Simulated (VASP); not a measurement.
# Si: single point with r2SCAN

The system is Si.

```
Si
1.0
     2.69473    0.00000    0.00000
    -1.34736    2.33370    0.00000
     0.00000    0.00000    2.49380
Si
1
Direct
  0.00000 0.00000 0.00000
```

This cell differs from its parent crystal: strain +0.025 along x and y, +0.000 along z.

- Program: VASP 6.6.1
- Task: single point
- Functional: r2SCAN
- Potentials or basis: VASP PAW PBE potentials, release 64 (Si)
- Cutoff: 520 eV
- k mesh: 24 × 24 × 24
- Occupations: gaussian, width 0.15 eV
- Spin: no spin polarisation
- Dipole correction: no
- Further INCAR settings: ALGO = Normal; EDIFF = 1e-07; NBANDS = 8

```yaml
Pressure: -4.7 GPa
Band_gap_on_the_k_mesh: zero (band 2 reaches 16.83 eV, above the bottom of band 3 at 4.32 eV)
```

Stress tensor (GPa, compression positive):
```
-5.48  0.00  0.00
 0.00 -5.48  0.00
 0.00  0.00 -3.17
```

Levels at points of the mesh, in eV from the Fermi level:
```tsv
k point	band 1	band 2	band 3	band 4	band 5
(0.00, 0.00, 0.00)	-14.33	7.94	8.46	9.97	9.97
(0.50, 0.00, 0.00)	-7.99	-6.82	4.93	6.66	13.18
(0.00, 0.00, 0.50)	-9.31	-7.12	13.77	13.77	15.43
(0.50, 0.00, 0.50)	-2.91	-2.33	-2.01	2.02	8.75
```

It took 2.8 min on 1 thread of AMD EPYC 9R45 96-Core Processor (Zen 5), on a shared host, peak memory 0.16 GiB.

Caveat: the cell differs from its parent crystal (strain +0.025 along x and y, +0.000 along z); the PAW data sets were made with another functional, which shifts forces and pressure a little.
